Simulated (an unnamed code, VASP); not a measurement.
# Cross-check of HfN between VASP and the unnamed code

Wanted: the spread between two codes on one cell, functional and k mesh. The cell is taken from a series of runs on this material, whose earlier steps may have relaxed, scaled, displaced or heated it; both programs get it as it stands.

Main program and level: unnamed code; plane waves, with VASP 6.6.1 beside it; PBEsol.

### Step 1. Set-up

It takes space group I4/mmm (No. 139, tetragonal). Conventional cell: a = 3.188 Å, b = 3.188 Å, c = 4.457 Å, α = 90.00°, β = 90.00°, γ = 90.00°. N has 6 Hf at 2.23 to 2.25 Å nearest. Nearest to Hf lie 6 N at 2.23 to 2.25 Å. Farther neighbours and most contacts between anions are not listed.

### Step 2. The unnamed code: zone-centre phonons, PBEsol

The unnamed code runs on its PAW soft_1 files.

Second derivatives magnify differences that forces hide, and they need a tight electronic threshold.

Contents of input.yaml:

```yaml
crystal:
  lattice:
    - [0.0, 2.2541434791, 2.2283063501]
    - [2.2541434791, 0.0, 2.2283063501]
    - [2.2541434791, 2.2541434791, 0.0]
  atoms:
    - { symbol: "N", position: [0.5, 0.5, 0.5] }
    - { symbol: Hf, position: [0.0, 0.0, 0.0] }
kpoints:
  mp_grid: { grid: [16, 16, 16] }
hamiltonian:
  xc: pbesol
  pseudopotentials: { kind: paw, paw: { folder: soft_1 }, xc_functional: pbe }
scf:
  occupations: { method: methfessel_paxton, width: 0.2 }
output:
  eigenvalues: true
phonons:
  method: dfpt
```

The run is started by

```console
$ dft run input.yaml --threads 4 --pin off --max-ram 10240MiB --backend cpu --events-out ev --progress --plain --runs-dir out
```

Numbers of over 12 decimals in the logs are rounded to 6 here.

Log:

```text
zone centre: on kpoints.mp_grid the ground state, and the responses unless they are solved on pairs of k-points, stand on 621 of the mesh's 4096 k-points, reduced under 8 symmetry operations, with k and −k counted as one. Each operation leaves every solved displacement unchanged or reverses it
Engine: dft, x86_64-unknown-linux-gnu
Pseudopotentials: kind: paw
Pseudopotential: N, paw, valence charge 5, recommended cutoff 420 eV (normal), soft_1/N.paw
Pseudopotential: Hf, paw, valence charge 26, recommended cutoff 420 eV (normal), soft_1/Hf.paw
Functional definition: PBEsol
  exchange = pbesol_x
  correlation = pbesol_c
Crystal: 2 atoms, lattice volume = 22.645 Å³
Basis set: ecut = 420 eV, 443 PW (Γ), exchange–correlation on 48×48×48 points (8 copies of the dense FFT grid, shifted against one another)
Bands: 20, of which v1, the nominal top of the filled ones, is band 16 counted from 1 (15 counted from 0)
Symmetry: 16 space group operations
k-points: 621 of 4096 (irreducible under 8 space group operations)
Non-local potential: N, projectors of the file, l = 0: 2, l = 1: 2, l = 2: 1
Non-local potential: Hf, projectors of the file, l = 0: 3, l = 1: 2, l = 2: 2, l = 3: 3
PAW form: soft (Blöchl's): semilocal exchange-correlation on the pseudo side does not see the compensation charge
PAW frozen core: N, regenerated for the run's functional, and the local potential with it (the file was generated under x = pbe(κ = 0.804, μ = 0.219515), c = pbe(β = 0.066725))
PAW frozen core: Hf, regenerated for the run's functional, and the local potential with it (the file was generated under x = pbe(κ = 0.804, μ = 0.219515), c = pbe(β = 0.066725))
PAW one-centre angular grid: N, 110 points (default); XC on 64 Gauss nodes
PAW one-centre angular grid: Hf, 590 points (default); XC on 64 Gauss nodes
Initial density: superposition of atomic densities (chi_scale 0.1, normalization cell, long waves kept (reshape's long-wave potential 0.00 eV rms))
Initial wavefunctions: pseudopotential atomic-orbital guess
Functional: x = pbesol(κ = 0.804, μ = 0.123457), c = pbesol(β = 0.046)
SCF iter   1: F=—  HF=-15981.048430 eV  |F-HF|=—  |Δ(HF+E_count)|=         —  Δρ=4.70e-2  dr2=2.62e-1  ethr=3.10e-3  ⟨swp⟩=4.8  Hψ=52936  notcnv=0
preconditioner: auto → Kerker (q_TF=auto, 2.875 Å⁻¹)  [metal: Δε(μ)=0.029 eV  Ē_g=19.119 eV  σ=0.200 eV  W_gap=0.12  n_scr=14 (ndim 8)  ℏωp=42.0 eV  f_vac=0.000  D(μ)=0.56/eV (n_scr^D=0)]
SCF iter   2: F=—  HF=-15981.027953 eV  |F-HF|=—  |Δ(HF+E_count)|=   2.05e-2  S|Δr|=    0.00e0  Δρ=2.87e-2  dr2=7.98e-2  ethr=8.46e-4  ⟨swp⟩=1.2  Hψ=17531  notcnv=0
SCF iter   3: F=—  HF=-15981.020070 eV  |F-HF|=—  |Δ(HF+E_count)|=   7.88e-3  S|Δr|=    0.00e0  Δρ=5.92e-3  dr2=7.71e-3  ethr=2.58e-4  ⟨swp⟩=1.0  Hψ=12282  notcnv=0
SCF iter   4: F=—  HF=-15981.018676 eV  |F-HF|=—  |Δ(HF+E_count)|=   1.39e-3  S|Δr|=    0.00e0  Δρ=1.50e-3  dr2=2.95e-4  ethr=2.49e-5  ⟨swp⟩=2.8  Hψ=19376  notcnv=0
SCF iter   5: F=—  HF=-15981.018775 eV  |F-HF|=—  |Δ(HF+E_count)|=   9.86e-5  S|Δr|=    0.00e0  Δρ=9.62e-4  dr2=1.27e-4  ethr=9.53e-7  ⟨swp⟩=2.3  Hψ=22549  notcnv=0
SCF iter   6: F=—  HF=-15981.018657 eV  |F-HF|=—  |Δ(HF+E_count)|=   1.17e-4  S|Δr|=    0.00e0  Δρ=2.49e-4  dr2=7.83e-6  ethr=4.11e-7  ⟨swp⟩=2.3  Hψ=21927  notcnv=0
SCF iter   7: F=—  HF=-15981.018665 eV  |F-HF|=—  |Δ(HF+E_count)|=   7.50e-6  S|Δr|=    0.00e0  Δρ=4.29e-5  dr2=2.83e-7  ethr=2.53e-8  ⟨swp⟩=2.2  Hψ=20517  notcnv=0
SCF iter   8: F=—  HF=-15981.018663 eV  |F-HF|=—  |Δ(HF+E_count)|=   2.21e-6  S|Δr|=    0.00e0  Δρ=1.29e-5  dr2=3.58e-8  ethr=9.14e-10  ⟨swp⟩=2.8  Hψ=21438  notcnv=0
SCF iter   9: F=—  HF=-15981.018663 eV  |F-HF|=—  |Δ(HF+E_count)|=   1.21e-8  S|Δr|=    0.00e0  Δρ=2.59e-6  dr2=1.14e-9  ethr=1.16e-10  ⟨swp⟩=2.1  Hψ=19979  notcnv=0
SCF iter  10: F=—  HF=-15981.018663 eV  |F-HF|=—  |Δ(HF+E_count)|=  4.37e-11  S|Δr|=    0.00e0  Δρ=3.38e-7  dr2=1.89e-11  ethr=3.66e-12  ⟨swp⟩=2.3  Hψ=22659  notcnv=0
SCF iter  11: F=-15981.018663 eV  HF=-15981.018663 eV  |F-HF|=5.46e-12  |Δ(HF+E_count)|=  9.09e-12  S|Δr|=    0.00e0  Δρ=5.17e-8  dr2=4.26e-13  ethr=1.00e-12  ⟨swp⟩=7.8  Hψ=68940  notcnv=0
SCF 1 converged in 11 iterations: F = -15981.018663 eV  dr2 = 4.26e-13
  greatest PAW one-centre occupation: 0.998 electrons in one spin orbital (limit 2), on the Hf atom at site 1 (counted from 0), in its partial waves of l = 0
DFPT response loops at Γ: preconditioner auto → Kerker (q_TF=auto, 2.875 Å⁻¹) (partly filled bands, converged f_vac=0.000); β = 1.00, the filter's whole step (`scf.mixing.beta` (0.50) is not read by the response loops under this deck's `scf.mixing.preconditioner`; to damp them name `kerker` or `kerker_dos`, under which they read `scf.mixing.beta`, and type it under 1.00, their step now; both keys bind the ground state too); Broyden in place of MSR1
SCF converged after 11 iterations
Stability not checked: this state was not tested for a lower state beside it, because cold or Methfessel-Paxton smearing, or corrected tetrahedra, fill the levels in a way that the test cannot read (fill_not_monotonic; see scf.lower_state_search)
Free energy (F): -15981.018663 eV
Harris-Foulkes:  -15981.018663 eV  (|F-HF|=5.46e-12)
Internal energy: -15981.018594 eV  (E = F + TS)
E sigma→0 (E₀):  -15981.018645 eV
Entropy (-TS):   -0.000069 eV (-0.034 meV/atom)
Fermi energy:    22.418869 eV
--- Per-component energies (eV) ---
  E_band       = 138.809347
  E_kinetic    = 540.204173
  E_local      = -5897.819878  (includes V_loc(G=0)·N_el)
  E_nonlocal   = 103.026552
  E_hartree    = 2905.319429
  E_xc         = -325.233151
  E_vxc        = -332.075890  (∫ρ·V_xc dr)
  E_paw        = -7701.117416  (= ΣΔE_a)
  E_vpaw       = -85.165498  (= ΣTr[D̂ρ^β])
  E_aug_tail   = 0.001082  (compensation charges beyond the density's cutoff)
  E_ewald      = -5606.678541
  E_core_change = 1.279155  (= ΣΔE_core)
  E_smearing   = -0.000069  (= −TS)
  E_closure    = -0.000000  (closes the sum)
  Σ components = -15981.018663   (vs F -15981.018663, Δ=0.00e0)
--- Band table (eV; the first three rows and the last of 621) ---
  k-point 0: bands = [... 12 lower, 19.4823, 19.4823, 19.5459, 21.9633, 21.9633, 22.0951, 24.1813, 24.2874]
  k-point 1: bands = [... 12 lower, 19.0753, 19.2250, 19.2743, 22.1038, 22.1103, 22.2240, 24.4882, 24.6049]
  k-point 2: bands = [... 12 lower, 18.1417, 18.6392, 18.6840, 22.3522, 22.4884, 22.5574, 25.2643, 25.4243]
  k-point 620: bands = [... 12 lower, 17.0845, 18.4474, 18.7608, 18.7608, 26.5789, 28.0751, 28.0751, 28.1913]
--- Phonons (Γ-DFPT): 4 representative perturbations + reference, on 621 of 4096 k-points (Σ response iterations 12) ---
  k mesh reduced under 8 symmetry operations, with k and −k counted as one. Each operation leaves every solved displacement unchanged or reverses it
  ASR residual: 2.504e-5 → 0.000e0 eV/Å²; symmetrization residual: 2.109e-6 eV/Å²
  ASR residual per site (eV/Å²): 2.50e-5 1.32e-5
  Γ frequencies (cm⁻¹): 0.00 0.00 0.00 497.43 497.43 531.70
  non-analytic LO–TO correction: not included (Born effective charges unavailable; polar crystals: no LO–TO splitting at Γ)
```

Run time: 22 s. Hardware: 4 threads of AMD EPYC 9R14 (Zen 4), shared host; peak memory 1.2 GiB.

(Part 1 of 2 ends here.)

[Lines on the potential files, build, host, timing and source positions are cut from VASP's logs without a mark.]

[Logs are printed without paths, hosts, clocks, repeated set-up lines and the standing remarks that a program may print on its own settings, such as how far it seeks lower states.]

[Hosts, paths, dates, database ids (printed as entryN), source tags and the programs' standing remarks are cut or masked in the printed files.]

[VASP runs that did not converge can be left out without a line of their own.]
